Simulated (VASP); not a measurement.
# YPt2 (e600) (Fd-3m) in VASP: a series of runs

Runs on YPt2 (e600). Level: PBEsol. Tasks: single point, relaxation of cell and atoms.

Everything below comes from runs of VASP 6.6.1. Logs are shortened: lines on timing, memory, paths and dates and some standing lists are left out, and cuts for length are marked.

## Step 1: Starting point

The structure is cubic, space group Fd-3m (No. 227). The conventional cell has a = 7.595 Å, b = 7.595 Å, c = 7.595 Å, α = 90.00°, β = 90.00°, γ = 90.00°. Around Y (site symmetry -43m) lie 12 Pt at 3.15 Å and 4 Y at 3.29 Å. Around Pt (site symmetry -3m) lie 6 Pt at 2.69 Å.

## Step 2: Single point, PBEsol

The input, INCAR:

```
SYSTEM = YPt2
PREC = Accurate
ENCUT = 520
EDIFF = 1E-7
ISMEAR = 0
SIGMA = 0.1
LREAL = .False.
LASPH = .True.
NELM = 100
ALGO = Normal
ISIF = 2
LWAVE = .False.
LCHARG = .False.
GGA = PS
NBANDS = 40
```

The input, KPOINTS:

```
Automatic mesh
0
Gamma
  8 8 8
  0 0 0
```

The input, POSCAR:

```
YPt2
1.0
    0.0000000000      3.7973126472      3.7973126472
    3.7973126472      0.0000000000      3.7973126472
    3.7973126472      3.7973126472      0.0000000000
Y Pt
2 4
Direct
    0.0000000000      0.0000000000      0.0000000000
    0.2500000000      0.2500000000      0.2500000000
    0.6250000000      0.6250000000      0.6250000000
    0.1250000000      0.6250000000      0.6250000000
    0.6250000000      0.6250000000      0.1250000000
    0.6250000000      0.1250000000      0.6250000000
```

Potentials or basis: VASP PAW PBE potentials, release 64 (Y_sv, Pt).

Started as:

```
cat potpaw_PBE.64/Y_sv/POTCAR potpaw_PBE.64/Pt/POTCAR > POTCAR
mpirun -np 1 vasp_std > vasp.out
```

OUTCAR:

```text
SYSTEM = YPt2
   PREC = Accurate
   ENCUT = 520
   EDIFF = 1E-7
   ISMEAR = 0
   LREAL = .False.
   LASPH = .True.
   NELM = 100
   ISIF = 2
   GGA = PS

 ion  position               nearest neighbor table
   1  0.000  0.000  0.000-   3 3.15   4 3.15   5 3.15   6 3.15   4 3.15   5 3.15   3 3.15   4 3.15
                             6 3.15   5 3.15   6 3.15   3 3.15   2 3.29   2 3.29   2 3.29   2 3.29
   2  0.250  0.250  0.250-   4 3.15   5 3.15   6 3.15   3 3.15   4 3.15   6 3.15   3 3.15   4 3.15
                             5 3.15   3 3.15   5 3.15   6 3.15   1 3.29   1 3.29   1 3.29   1 3.29
   3  0.625  0.625  0.625-   4 2.69   5 2.69   6 2.69   5 2.69   6 2.69   4 2.69   1 3.15   2 3.15
                             1 3.15   2 3.15   1 3.15   2 3.15
   4  0.125  0.625  0.625-   3 2.69   5 2.69   6 2.69   3 2.69   5 2.69   6 2.69   1 3.15   2 3.15
                             2 3.15   1 3.15   2 3.15   1 3.15
   5  0.625  0.625  0.125-   3 2.69   3 2.69   4 2.69   6 2.69   6 2.69   4 2.69   1 3.15   2 3.15
                             1 3.15   2 3.15   1 3.15   2 3.15
   6  0.625  0.125  0.625-   3 2.69   5 2.69   3 2.69   4 2.69   5 2.69   4 2.69   1 3.15   2 3.15
                             1 3.15   2 3.15   1 3.15   2 3.15

  LATTYP: Found a face centered cubic cell.
 ALAT       =     7.5946252944

  Lattice vectors:

 A1 = (   0.0000000000,   3.7973126472,   3.7973126472)
 A2 = (   3.7973126472,   0.0000000000,   3.7973126472)
 A3 = (   3.7973126472,   3.7973126472,   0.0000000000)

Analysis of symmetry for initial positions (statically):
=====================================================================
 Subroutine PRICEL returns:
 Original cell was already a primitive cell.

 Routine SETGRP: Setting up the symmetry group for a
 face centered cubic supercell.

 Subroutine GETGRP returns: Found 48 space group operations
 (whereof 24 operations were pure point group operations)
 out of a pool of 48 trial point group operations.

The static configuration has the point symmetry T_d .
 The point group associated with its full space group is O_h .

Analysis of symmetry for dynamics (positions and initial velocities):
=====================================================================
 Subroutine PRICEL returns:
 Original cell was already a primitive cell.

 Routine SETGRP: Setting up the symmetry group for a
 face centered cubic supercell.

 Subroutine GETGRP returns: Found 48 space group operations
 (whereof 24 operations were pure point group operations)
 out of a pool of 48 trial point group operations.

The dynamic configuration has the point symmetry T_d .
 The point group associated with its full space group is O_h .

 Subroutine INISYM returns: Found 48 space group operations
 (whereof 24 operations are pure point group operations),
 and found     1 'primitive' translations

----------------------------------------------------------------------------------------

                                     Primitive cell

  volume of cell :     109.5113

  direct lattice vectors                    reciprocal lattice vectors
     0.000000000  3.797312647  3.797312647    -0.131672066  0.131672066  0.131672066
     3.797312647  0.000000000  3.797312647     0.131672066 -0.131672066  0.131672066
     3.797312647  3.797312647  0.000000000     0.131672066  0.131672066 -0.131672066

  length of vectors
     5.370211046  5.370211046  5.370211046     0.228062708  0.228062708  0.228062708

  position of ions in fractional coordinates (direct lattice)
     0.000000000  0.000000000  0.000000000
     0.250000000  0.250000000  0.250000000
     0.625000000  0.625000000  0.625000000
     0.125000000  0.625000000  0.625000000
     0.625000000  0.625000000  0.125000000
     0.625000000  0.125000000  0.625000000

  ion indices of the primitive-cell ions
   primitive index   ion index
                 1           1
                 2           2
                 3           3
                 4           4
                 5           5
                 6           6

----------------------------------------------------------------------------------------

 KPOINTS: Automatic mesh

Automatic generation of k-mesh.
 Grid dimensions read from file:
 generate k-points for:    8    8    8

 Generating k-lattice:

  Cartesian coordinates                     Fractional coordinates (reciprocal lattice)
    -0.016459008  0.016459008  0.016459008     0.125000000  0.000000000  0.000000000
     0.016459008 -0.016459008  0.016459008     0.000000000  0.125000000  0.000000000
     0.016459008  0.016459008 -0.016459008     0.000000000  0.000000000  0.125000000

  Length of vectors
     0.028507838  0.028507838  0.028507838

  Shift w.r.t. Gamma in fractional coordinates (k-lattice)
     0.000000000  0.000000000  0.000000000

 Subroutine IBZKPT returns following result:
 ===========================================

 Found     29 irreducible k-points:

 Following reciprocal coordinates:
            Coordinates               Weight
  0.000000  0.000000  0.000000      1.000000
  0.125000  0.000000  0.000000      8.000000
  0.250000  0.000000  0.000000      8.000000
  0.375000  0.000000  0.000000      8.000000
  0.500000  0.000000  0.000000      4.000000
  0.125000  0.125000  0.000000      6.000000
[... 16 lines left out ...]
  0.500000  0.250000  0.125000     48.000000
 -0.375000  0.250000  0.125000     24.000000
 [... further k-points ...]
   k-points           NKPTS =     29   k-points in BZ     NKDIM =     29   number of bands    NBANDS=     40
   number of dos      NEDOS =    301   number of ions     NIONS =      6
   total plane-waves  NPLWV =  64000
   dimension x,y,z NGX =    40 NGY =   40 NGZ =   40
   dimension x,y,z NGXF=    80 NGYF=   80 NGZF=   80
   ions per type =               2   4
   NGX,Y,Z   is equivalent  to a cutoff of  12.38, 12.38, 12.38 a.u.
   NGXF,Y,Z  is equivalent  to a cutoff of  24.77, 24.77, 24.77 a.u.
 SYSTEM =  YPt2
   PREC   = accura    normal or accurate (medium, high low for compatibility)
   ISTART =      0    job   : 0-new  1-cont  2-samecut
   ICHARG =      2    charge: 1-file 2-atom 10-const
   ISPIN  =      1    spin polarized calculation?
   LNONCOLLINEAR =      F non collinear calculations
   LSORBIT =      F    spin-orbit coupling
   LASPH  =      T    aspherical Exc in radial PAW
   ENCUT  =  520.0 eV  38.22 Ry    6.18 a.u.   9.99  9.99  9.99*2*pi/ulx,y,z
   NELM   =    100;   NELMIN=  2; NELMDL= -5     # of ELM steps
   EDIFF  = 0.1E-06   stopping-criterion for ELM
   LREAL  =      F    real-space projection
   EDIFFG = 0.1E-05   stopping-criterion for IOM
   NSW    =      0    number of steps for IOM
   IBRION =     -1    ionic relax: 0-MD 1-quasi-New 2-CG
   NFREE  =      0    steps in history (QN), initial steepest desc. (CG)
   ISIF   =      2    stress and relaxation
   ISYM   =      2    0-nonsym 1-usesym 2-fastsym
   POTIM  = 0.5000    time-step for ionic-motion
   TEBEG  =    0.0;   TEEND  =   0.0 temperature during run
   PSTRESS=    0.0 pullay stress
   NELECT =      62.0000    total number of electrons
   NUPDOWN=      -1.0000    fix difference up-down
   EMIN   =  10.00;   EMAX   =-10.00  energy-range for DOS
   EFERMI =   0.00;   METHOD = LEGACY
   ISMEAR =     0;   SIGMA  =   0.10  broadening in eV -4-tet -1-fermi 0-gaus
   EFERMI_NEDOS =   21; number of points for ismear=-14 and -15
   IALGO  =     38    algorithm
   IMIX   =      4    mixing-type and parameters
     AMIX     =   0.40;   BMIX     =  1.00
     AMIX_MAG =   1.60;   BMIX_MAG =  1.00
  volume/ion in A,a.u.               =      18.25       123.17
  Fermi-wavevector in a.u.,A,eV,Ry     =   1.354313  2.559280 24.955311  1.834164
  Thomas-Fermi vector in A             =   2.481495
   LORBIT       =      0    0 simple, 1 ext, 2 COOP (PROOUT), +10 PAW based schemes
   GGA     = PS    functional components
   LHFCALC =     F    Hartree Fock is set to
   AEXX    =    0.0000 exact exchange contribution
   IVDW    =     0    specifies the selected vdW correction
   LEPSILON=     F    determine dielectric tensor
   LRPA    =     F    only Hartree local field effects (RPA)
 non-spin polarized calculation
 Gauss-broadening in eV      SIGMA  =   0.10
  energy-cutoff  :      520.00
  volume of cell :      109.51
 maximum number of plane-waves:      2996
   NGX = 19   NGY = 19   NGZ = 19

 number of electron      62.0000004 magnetization

 Free energy of the ion-electron system (eV)
  ---------------------------------------------------
  ext. energy  EPLUGINS =         0.00000000
  ---------------------------------------------------
  free energy    TOTEN  =       -48.14749675 eV

  energy without entropy =      -48.13047773  energy(sigma->0) =      -48.13898724

 E-fermi :   8.3302     XC(G=0): -12.3286

 val. band max:        8.3290970760   @ k =  -0.1250   0.1250   0.0000
 cond. band min:       8.3544382378   @ k =   0.2500   0.2500   0.0000
 fundamental gap:      0.0253411617
 Fermi energy:         8.3302238127

 k-point     1 :       0.0000    0.0000    0.0000
  band No.  band energies     occupation
      1     -34.3494      2.00000
      2     -34.2235      2.00000
      3     -14.5326      2.00000
      4     -14.5326      2.00000
      5     -14.5326      2.00000
      6     -14.1815      2.00000
[... 32 lines left out ...]
     39      13.3696      0.00000
     40      13.3696      0.00000

 k-point     2 :       0.1250    0.0000    0.0000
  band No.  band energies     occupation
      1     -34.3457      2.00000
      2     -34.2271      2.00000
      3     -14.5374      2.00000
      4     -14.5374      2.00000
      5     -14.5297      2.00000
      6     -14.1876      2.00000
[... 32 lines left out ...]
     39      13.2459      0.00000
     40      13.2459      0.00000

 k-point     3 :       0.2500    0.0000    0.0000
  band No.  band energies     occupation
      1     -34.3359      2.00000
      2     -34.2368      2.00000
      3     -14.5482      2.00000
      4     -14.5482      2.00000
      5     -14.5292      2.00000
      6     -14.1951      2.00000
[... 853 lines left out ...]
  band No.  band energies     occupation
      1     -34.3150      2.00000
      2     -34.2575      2.00000
      3     -14.6051      2.00000
      4     -14.5745      2.00000
      5     -14.4629      2.00000
      6     -14.2577      2.00000
[... 32 lines left out ...]
     39      12.1774      0.00000
     40      12.9551      0.00000

 k-point    24 :      -0.3750    0.2500    0.1250
  band No.  band energies     occupation
      1     -34.3081      2.00000
      2     -34.2643      2.00000
      3     -14.6136      2.00000
      4     -14.5792      2.00000
      5     -14.4571      2.00000
      6     -14.2625      2.00000
[... 32 lines left out ...]
     39      12.2802      0.00000
     40      12.9321      0.00000

 [... further k-points ...]
[... 5 lines left out ...]
  --------------------------------------------------------------------------------------
  -------------------------------------------------------------------------------------
  Total       -0.2351128     -0.2351128     -0.2351128     -0.0000000     -0.0000000     -0.0000000
  in kB       -3.4397578     -3.4397578     -3.4397578     -0.0000000     -0.0000000     -0.0000000
  external PRESSURE =      -3.4397578 kB  Pullay stress =       0.0000000 kB

 VOLUME and BASIS-vectors are now :
 -----------------------------------------------------------------------------
  energy-cutoff  :      520.00
  volume of cell :      109.51
      direct lattice vectors                 reciprocal lattice vectors
     0.000000000  3.797312647  3.797312647    -0.131672066  0.131672066  0.131672066
     3.797312647  0.000000000  3.797312647     0.131672066 -0.131672066  0.131672066
     3.797312647  3.797312647  0.000000000     0.131672066  0.131672066 -0.131672066

 POSITION                                       TOTAL-FORCE (eV/Angst)
 -----------------------------------------------------------------------------------
      0.00000      0.00000      0.00000        -0.000000     -0.000000     -0.000000
      1.89866      1.89866      1.89866         0.000000      0.000000      0.000000
      4.74664      4.74664      4.74664        -0.000000     -0.000000     -0.000000
      4.74664      2.84798      2.84798        -0.000000     -0.000000     -0.000000
      2.84798      2.84798      4.74664        -0.000000     -0.000000     -0.000000
      2.84798      4.74664      2.84798        -0.000000     -0.000000     -0.000000
 -----------------------------------------------------------------------------------
    total drift:                                0.000000      0.000000      0.000000

  FREE ENERGIE OF THE ION-ELECTRON SYSTEM (eV)
  ---------------------------------------------------
  free  energy   TOTEN  =       -48.1474967506 eV

  energy  without entropy=      -48.1304777327  energy(sigma->0) =      -48.13898724
```

Run time: 2 min. Hardware: 1 thread of Intel Xeon Platinum 8488C (Sapphire Rapids), shared host; peak memory 0.31 GiB.

What came out:

* Free energy: -48.1475 eV
* Pressure: -0.3 GPa
* Band gap on the k mesh: none (metal or under the smearing width)

Caveat: the PAW data sets were made with another functional, which shifts forces and pressure a little.

## Step 3: Relaxation of cell and atoms, PBEsol

This run uses another cell than the first one, of 18.12 Å³/atom, 0.993 times its volume.

The input, INCAR:

```
SYSTEM = YPt2
  PREC = Accurate
  ENCUT = 600
  EDIFF = 1E-6
  ISMEAR = 0
  SIGMA = 0.1
  LREAL = .False.
  LASPH = .True.
  NELM = 100
  ALGO = Normal
  ISIF = 3
  LWAVE = .False.
  LCHARG = .False.
  GGA = PS
  IBRION = 2
  NSW = 100
  EDIFFG = -0.002
```

The input, KPOINTS:

```
regular mesh
0
Gamma
  8 8 8
  0 0 0
```

POSCAR, as its differences from that of step 2:

```diff
@@ -2,5 +2,5 @@
 1.0
-    0.0000000000      3.7973126472      3.7973126472
-    3.7973126472      0.0000000000      3.7973126472
-    3.7973126472      3.7973126472      0.0000000000
+    0.0000000000      3.7880000000      3.7880000000
+    3.7880000000      0.0000000000      3.7880000000
+    3.7880000000      3.7880000000      0.0000000000
 Y Pt
```

Potentials or basis: VASP PAW PBE potentials, release 64 (Y_sv, Pt).

Started as:

```
cat potpaw_PBE.64/Y_sv/POTCAR potpaw_PBE.64/Pt/POTCAR > POTCAR
mpirun -np 1 vasp_std > vasp.out
```

Run time: 7.3 min. Hardware: 1 thread of Intel Xeon Platinum 8488C (Sapphire Rapids), shared host; peak memory 0.41 GiB.

Results (log left out):

```
Free energy                            : -48.1474 eV
Relaxed volume                         : 18.22 Å³/atom
Relaxed cell                           : a = 5.367 Å, b = 5.367 Å, c = 5.367 Å, α = 60.00°, β = 60.00°, γ = 60.00°
Space group after relaxing (to 0.05 Å) : Fd-3m (No. 227)
Energy gained by relaxing              : 0.4 meV/atom
Ionic steps                            : 3
Pressure after relaxing                : 0.0 GPa
Band gap on the k mesh                 : none (metal or under the smearing width)
```

Step by step:
| step | energy change (eV) | largest force (eV/Å) | pressure (GPa) | volume (Å³) |
| --- | --- | --- | --- | --- |
| 1 | 0.0000 | 0.0000 | 1.08 | 108.71 |
| 2 | 0.0066 | 0.0000 | -2.13 | 110.65 |
| 3 | -0.0021 | 0.0000 | 0.00 | 109.34 |

Final structure:
```
CELL_PARAMETERS angstrom
0.00000 3.79538 3.79538
3.79538 0.00000 3.79538
3.79538 3.79538 0.00000
ATOMIC_POSITIONS crystal
Y 0.00000 0.00000 0.00000
Y 0.25000 0.25000 0.25000
Pt 0.62500 0.62500 0.62500
Pt 0.12500 0.62500 0.62500
Pt 0.62500 0.62500 0.12500
Pt 0.62500 0.12500 0.62500
```

Levels at points of the mesh, in eV from the Fermi level:
```
           k point  band 29  band 30  band 31  band 32  band 33  band 34
(0.00, 0.00, 0.00)    -0.41    -0.41    -0.41     0.56     0.62     0.62
(0.50, 0.00, 0.00)    -1.52     0.48     0.59     0.59     0.62     1.12
(0.50, 0.50, 0.00)    -1.70    -1.70    -0.16    -0.16     1.79     1.79
```

Caveat: the PAW data sets were made with another functional, which shifts forces and pressure a little. Zero-point motion and thermal expansion aren't in these numbers.

## Step 4: Single point, PBEsol

This run uses another cell than the first one, of 18.12 Å³/atom, 0.993 times its volume.

The input, INCAR:

```
SYSTEM = YPt2
ALGO = Normal
EDIFF = 1E-7
ENCUT = 520
GGA = PS
ISIF = 2
ISMEAR = 0
LASPH = .True.
LCHARG = .False.
LREAL = .False.
LWAVE = .False.
NBANDS = 40
NELM = 100
PREC = Accurate
SIGMA = 0.1
```

The input, KPOINTS:

```
k-points
0
Gamma
  4 4 4
  0 0 0
```

POSCAR is that of step 3.

Started as:

```
cat potpaw_PBE.64/Y_sv/POTCAR potpaw_PBE.64/Pt/POTCAR > POTCAR
mpirun -np 1 vasp_std > vasp.out
```

Wall time 52 s (1 thread of Intel Xeon Platinum 8488C (Sapphire Rapids), shared host); peak memory 0.25 GiB.

Results (log left out):

* Free energy: -48.2214 eV
* Pressure: 1.2 GPa
* Band gap on the k mesh: none (metal or under the smearing width)

Levels at points of the mesh, in eV from the Fermi level:
```
           k point  band 28  band 29  band 30  band 31  band 32  band 33  band 34  band 35
(0.00, 0.00, 0.00)    -1.13    -0.47    -0.47    -0.47     0.51     0.58     0.58     0.58
(0.50, 0.00, 0.00)    -1.58    -1.58     0.43     0.54     0.54     0.58     1.07     1.07
(0.50, 0.50, 0.00)    -1.82    -1.76    -1.76    -0.21    -0.21     1.75     1.75     2.30
```

Caveat: the PAW data sets were made with another functional, which shifts forces and pressure a little. The run has no spin-orbit coupling, so splittings on Pt are missing.

## Step 5: The runs side by side

| task | cell | k mesh | cutoff (eV) | gap on the mesh (eV) | pressure (GPa) |
| --- | --- | --- | --- | --- | --- |
| single point | Fd-3m, 18.25 Å³/atom | 8 × 8 × 8 | 520 | none | -0.3 |
| relaxation of cell and atoms | relaxed | 8 × 8 × 8 | 600 | none | 0.0 |
| single point | Fd-3m, 18.12 Å³/atom | 4 × 4 × 4 | 520 | none | 1.2 |

Alike in all rows: level PBEsol; potentials or basis VASP PAW PBE potentials, release 64 (Y_sv, Pt); no spin polarisation; smearing gaussian 0.1 eV.

Caveats: the PAW data sets were made with another functional, which shifts forces and pressure a little.

Total energies depend on the potentials used, so only differences within one code and one set of settings carry meaning.
